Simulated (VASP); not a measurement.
# LuPd (Pm-3m) in VASP: a series of runs

The runs below take LuPd through relaxation of the atoms, single point, with LDA.

Program: VASP 6.6.1. These are calculated values, not measurements. Logs are shortened: lines on timing, memory, paths and dates and some standing lists are left out, and cuts for length are marked.

## (1) The cell of the first run

Symmetry: Pm-3m, No. 221, cubic system. Conventional cell: a = 3.103 Å, b = 3.103 Å, c = 3.103 Å, α = 90.00°, β = 90.00°, γ = 90.00°. Within 3.5 Å of Lu (site symmetry m-3m) lie 8 Pd at 2.69 Å and 6 Lu at 3.10 Å. Within 3.5 Å of Pd (site symmetry m-3m) lie 8 Lu at 2.69 Å and 6 Pd at 3.10 Å.

## (2) Relaxation of the atoms, LDA

Contents of INCAR:

```
PREC = Accurate
ENCUT = 520
EDIFF = 1E-6
ISMEAR = -1
SIGMA = 0.05
LREAL = False
LASPH = True
NELM = 80
ALGO = Normal
ISIF = 2
LWAVE = False
LCHARG = False
GGA = CA
IBRION = 2
NSW = 50
EDIFFG = -0.01
```

Contents of KPOINTS:

```
Automatic mesh
0
Gamma
  11 11 11
```

Contents of POSCAR:

```
LuPd
1.0
    3.1027334123      0.0000000000      0.0000000000
    0.0000000000      3.1027334123      0.0000000000
    0.0000000000      0.0000000000      3.1027334123
Lu Pd
1 1
Direct
    0.0000000000      0.0000000000      0.0000000000
    0.5000000000      0.5000000000      0.5000000000
```

Potentials or basis: VASP PAW PBE potentials, release 64 (Lu, Pd).

Run with:

```sh
> cat potpaw_PBE.64/Lu/POTCAR potpaw_PBE.64/Pd/POTCAR > POTCAR
> mpirun -np 1 vasp_std > vasp.out
```

OUTCAR:

```text
PREC = Accurate
   ENCUT = 520
   EDIFF = 1E-6
   ISMEAR = -1
   LREAL = False
   LASPH = True
   NELM = 80
   ISIF = 2
   GGA = CA
   IBRION = 2
   NSW = 50
   EDIFFG = -0.01

 ion  position               nearest neighbor table
   1  0.000  0.000  0.000-   2 2.69   2 2.69   2 2.69   2 2.69   2 2.69   2 2.69   2 2.69   2 2.69

   2  0.500  0.500  0.500-   1 2.69   1 2.69   1 2.69   1 2.69   1 2.69   1 2.69   1 2.69   1 2.69

  LATTYP: Found a simple cubic cell.
 ALAT       =     3.1027334123

  Lattice vectors:

 A1 = (   3.1027334123,   0.0000000000,   0.0000000000)
 A2 = (   0.0000000000,   3.1027334123,   0.0000000000)
 A3 = (   0.0000000000,   0.0000000000,   3.1027334123)

Analysis of symmetry for initial positions (statically):
=====================================================================
 Subroutine PRICEL returns:
 Original cell was already a primitive cell.

 Routine SETGRP: Setting up the symmetry group for a
 simple cubic supercell.

 Subroutine GETGRP returns: Found 48 space group operations
 (whereof 48 operations were pure point group operations)
 out of a pool of 48 trial point group operations.

The static configuration has the point symmetry O_h .

Analysis of symmetry for dynamics (positions and initial velocities):
=====================================================================
 Subroutine PRICEL returns:
 Original cell was already a primitive cell.

 Routine SETGRP: Setting up the symmetry group for a
 simple cubic supercell.

 Subroutine GETGRP returns: Found 48 space group operations
 (whereof 48 operations were pure point group operations)
 out of a pool of 48 trial point group operations.

The dynamic configuration has the point symmetry O_h .

 Subroutine INISYM returns: Found 48 space group operations
 (whereof 48 operations are pure point group operations),
 and found     1 'primitive' translations

----------------------------------------------------------------------------------------

                                     Primitive cell

  volume of cell :      29.8699

  direct lattice vectors                    reciprocal lattice vectors
     3.102733412  0.000000000  0.000000000     0.322296462  0.000000000  0.000000000
     0.000000000  3.102733412  0.000000000     0.000000000  0.322296462  0.000000000
     0.000000000  0.000000000  3.102733412     0.000000000  0.000000000  0.322296462

  length of vectors
     3.102733412  3.102733412  3.102733412     0.322296462  0.322296462  0.322296462

  position of ions in fractional coordinates (direct lattice)
     0.000000000  0.000000000  0.000000000
     0.500000000  0.500000000  0.500000000

  ion indices of the primitive-cell ions
   primitive index   ion index
                 1           1
                 2           2

----------------------------------------------------------------------------------------

 KPOINTS: Automatic mesh

Automatic generation of k-mesh.
 Grid dimensions read from file:
 generate k-points for:   11   11   11

 Generating k-lattice:

  Cartesian coordinates                     Fractional coordinates (reciprocal lattice)
     0.029299678  0.000000000  0.000000000     0.090909091  0.000000000  0.000000000
     0.000000000  0.029299678  0.000000000     0.000000000  0.090909091  0.000000000
     0.000000000  0.000000000  0.029299678     0.000000000  0.000000000  0.090909091

  Length of vectors
     0.029299678  0.029299678  0.029299678

  Shift w.r.t. Gamma in fractional coordinates (k-lattice)
     0.000000000  0.000000000  0.000000000

 Subroutine IBZKPT returns following result:
 ===========================================

 Found     56 irreducible k-points:

 Following reciprocal coordinates:
            Coordinates               Weight
  0.000000  0.000000  0.000000      1.000000
  0.090909  0.000000  0.000000      6.000000
  0.181818  0.000000  0.000000      6.000000
  0.272727  0.000000  0.000000      6.000000
  0.363636  0.000000  0.000000      6.000000
  0.454545  0.000000  0.000000      6.000000
[... 16 lines left out ...]
  0.181818  0.090909  0.090909     24.000000
  0.272727  0.090909  0.090909     24.000000
 [... further k-points ...]
   k-points           NKPTS =     56   k-points in BZ     NKDIM =     56   number of bands    NBANDS=     21
   number of dos      NEDOS =    301   number of ions     NIONS =      2
   total plane-waves  NPLWV =  13824
   dimension x,y,z NGX =    24 NGY =   24 NGZ =   24
   dimension x,y,z NGXF=    48 NGYF=   48 NGZF=   48
   ions per type =               1   1
   NGX,Y,Z   is equivalent  to a cutoff of  12.86, 12.86, 12.86 a.u.
   NGXF,Y,Z  is equivalent  to a cutoff of  25.72, 25.72, 25.72 a.u.
 SYSTEM =  unknown system
   PREC   = accura    normal or accurate (medium, high low for compatibility)
   ISTART =      0    job   : 0-new  1-cont  2-samecut
   ICHARG =      2    charge: 1-file 2-atom 10-const
   ISPIN  =      1    spin polarized calculation?
   LNONCOLLINEAR =      F non collinear calculations
   LSORBIT =      F    spin-orbit coupling
   LASPH  =      T    aspherical Exc in radial PAW
   ENCUT  =  520.0 eV  38.22 Ry    6.18 a.u.   5.77  5.77  5.77*2*pi/ulx,y,z
   NELM   =     80;   NELMIN=  2; NELMDL= -5     # of ELM steps
   EDIFF  = 0.1E-05   stopping-criterion for ELM
   LREAL  =      F    real-space projection
   EDIFFG = -.1E-01   stopping-criterion for IOM
   NSW    =     50    number of steps for IOM
   IBRION =      2    ionic relax: 0-MD 1-quasi-New 2-CG
   NFREE  =      1    steps in history (QN), initial steepest desc. (CG)
   ISIF   =      2    stress and relaxation
   ISYM   =      2    0-nonsym 1-usesym 2-fastsym
   POTIM  = 0.5000    time-step for ionic-motion
   TEBEG  =    0.0;   TEEND  =   0.0 temperature during run
   PSTRESS=    0.0 pullay stress
   NELECT =      35.0000    total number of electrons
   NUPDOWN=      -1.0000    fix difference up-down
   EMIN   =  10.00;   EMAX   =-10.00  energy-range for DOS
   EFERMI =   0.00;   METHOD = LEGACY
   ISMEAR =    -1;   SIGMA  =   0.05  broadening in eV -4-tet -1-fermi 0-gaus
   EFERMI_NEDOS =   21; number of points for ismear=-14 and -15
   IALGO  =     38    algorithm
   IMIX   =      4    mixing-type and parameters
     AMIX     =   0.40;   BMIX     =  1.00
     AMIX_MAG =   1.60;   BMIX_MAG =  1.00
  volume/ion in A,a.u.               =      14.93       100.79
  Fermi-wavevector in a.u.,A,eV,Ry     =   1.725916  3.261509 40.528856  2.978787
  Thomas-Fermi vector in A             =   2.801327
   LORBIT       =      0    0 simple, 1 ext, 2 COOP (PROOUT), +10 PAW based schemes
   GGA     = CA    functional components
   LHFCALC =     F    Hartree Fock is set to
   AEXX    =    0.0000 exact exchange contribution
   IVDW    =     0    specifies the selected vdW correction
   LEPSILON=     F    determine dielectric tensor
   LRPA    =     F    only Hartree local field effects (RPA)
 conjugate gradient relaxation of ions
 non-spin polarized calculation
  energy-cutoff  :      520.00
  volume of cell :       29.87
 maximum number of plane-waves:       816
 NGX is ok and might be reduce to    24
   NGX = 11   NGY = 11   NGZ = 11

 number of electron      35.0000010 magnetization

 Free energy of the ion-electron system (eV)
  ---------------------------------------------------
  ext. energy  EPLUGINS =         0.00000000
  ---------------------------------------------------
  free energy    TOTEN  =       -12.59220875 eV

  energy without entropy =      -12.58391104  energy(sigma->0) =      -12.58805990

 E-fermi :   8.6809     XC(G=0): -14.1656

 val. band max:        8.6371795866   @ k =   0.4545   0.0909   0.0909
 cond. band min:       8.6819921610   @ k =   0.4545   0.3636   0.2727
 fundamental gap:      0.0448125744
 Fermi energy:         8.6809117369

 k-point     1 :       0.0000    0.0000    0.0000
  band No.  band energies     occupation
      1     -47.0708      2.00000
      2     -17.7557      2.00000
      3     -17.7557      2.00000
      4     -17.7557      2.00000
      5       0.0349      2.00000
      6       1.8654      2.00000
[... 13 lines left out ...]
     20      15.8663      0.00000
     21      15.8663      0.00000

 k-point     2 :       0.0909    0.0000    0.0000
  band No.  band energies     occupation
      1     -47.0669      2.00000
      2     -17.8312      2.00000
      3     -17.7525      2.00000
      4     -17.7525      2.00000
      5       0.2522      2.00000
      6       1.9157      2.00000
[... 13 lines left out ...]
     20      14.7999      0.00000
     21      14.7999      0.00000

 k-point     3 :       0.1818    0.0000    0.0000
  band No.  band energies     occupation
      1     -47.0563      2.00000
      2     -18.0284      2.00000
      3     -17.7439      2.00000
      4     -17.7439      2.00000
      5       0.8669      2.00000
      6       2.0525      2.00000
[... 13 lines left out ...]
     20      13.3416      0.00000
     21      13.3416      0.00000

 k-point     4 :       0.2727    0.0000    0.0000
  band No.  band energies     occupation
      1     -47.0424      2.00000
      2     -18.2760      2.00000
      3     -17.7325      2.00000
      4     -17.7325      2.00000
      5       1.7784      2.00000
      6       2.2340      2.00000
[... 13 lines left out ...]
     20      12.1104      0.00000
     21      12.1104      0.00000

 k-point     5 :       0.3636    0.0000    0.0000
  band No.  band energies     occupation
      1     -47.0296      2.00000
      2     -18.4941      2.00000
      3     -17.7222      2.00000
      4     -17.7222      2.00000
      5       2.3985      2.00000
      6       2.8017      2.00000
[... 13 lines left out ...]
     20      11.2239      0.00000
     21      11.2239      0.00000
[... 382 lines left out ...]
     20      11.2606      0.00000
     21      14.6234      0.00000

 k-point    22 :       0.0909    0.0909    0.0909
  band No.  band energies     occupation
      1     -47.0592      2.00000
      2     -17.8425      2.00000
      3     -17.8124      2.00000
      4     -17.8124      2.00000
      5       0.6598      2.00000
      6       2.1458      2.00000
[... 13 lines left out ...]
     20      13.1130      0.00000
     21      14.6280      0.00000

 k-point    23 :       0.1818    0.0909    0.0909
  band No.  band energies     occupation
      1     -47.0489      2.00000
      2     -18.0174      2.00000
      3     -17.8143      2.00000
      4     -17.8036      2.00000
      5       1.2157      2.00000
      6       2.2554      2.00000
[... 13 lines left out ...]
     20      12.1534      0.00000
     21      13.1716      0.00000

 k-point    24 :       0.2727    0.0909    0.0909
  band No.  band energies     occupation
      1     -47.0354      2.00000
      2     -18.2577      2.00000
      3     -17.7955      2.00000
      4     -17.7920      2.00000
      5       1.9940      2.00000
      6       2.3967      2.00000
[... 13 lines left out ...]
     20      11.7081      0.00000
     21      11.9517      0.00000

 [... further k-points ...]

------------------------ aborting loop because EDIFF is reached ----------------------------------------

  FORCE on cell =-STRESS in cart. coord.  units (eV):
  Direction    XX          YY          ZZ          XY          YZ          ZX
  --------------------------------------------------------------------------------------
  -------------------------------------------------------------------------------------
  Total        8.7296917      8.7296917      8.7296917      0.0000000      0.0000000     -0.0000000
  in kB      468.2481857    468.2481857    468.2481857      0.0000000      0.0000000     -0.0000000
  external PRESSURE =     468.2481857 kB  Pullay stress =       0.0000000 kB

 VOLUME and BASIS-vectors are now :
 -----------------------------------------------------------------------------
  energy-cutoff  :      520.00
  volume of cell :       29.87
      direct lattice vectors                 reciprocal lattice vectors
     3.102733412  0.000000000  0.000000000     0.322296462  0.000000000  0.000000000
     0.000000000  3.102733412  0.000000000     0.000000000  0.322296462  0.000000000
     0.000000000  0.000000000  3.102733412     0.000000000  0.000000000  0.322296462

 POSITION                                       TOTAL-FORCE (eV/Angst)
 -----------------------------------------------------------------------------------
      0.00000      0.00000      0.00000         0.000000      0.000000      0.000000
      1.55137      1.55137      1.55137         0.000000      0.000000      0.000000
 -----------------------------------------------------------------------------------
    total drift:                                0.000000      0.000000     -0.000000

  FREE ENERGIE OF THE ION-ELECTRON SYSTEM (eV)
  ---------------------------------------------------
  free  energy   TOTEN  =       -12.5922087475 eV

  energy  without entropy=      -12.5839110444  energy(sigma->0) =      -12.58805990

 reached required accuracy - stopping structural energy minimisation
```

Run time: 43 s. Hardware: 1 thread of Intel Xeon 8259CL, shared host; peak memory 0.17 GiB.

What came out:

| Quantity | Value |
| --- | --- |
| Free energy | -12.5922 eV |
| Pressure after relaxing | 46.8 GPa |
| Band gap on the k mesh | zero (an odd number of electrons rules out a gap without spin polarisation) |

Final structure:
```
Lu Pd
1.0
     3.10273    0.00000    0.00000
     0.00000    3.10273    0.00000
     0.00000    0.00000    3.10273
Lu Pd
1 1
Cartesian
  0.0000 0.0000 0.0000
  1.5514 1.5514 1.5514
```

Caveat: the relaxation stopped at its first step, so nothing moved; the PAW data sets were made with another functional, which shifts forces and pressure a little; spin-orbit coupling is left out, which moves the levels of the heavy elements.

(Part 1 of 2 ends here.)

The gap in the log of VASP goes by the Fermi energy; the results here count the filled bands.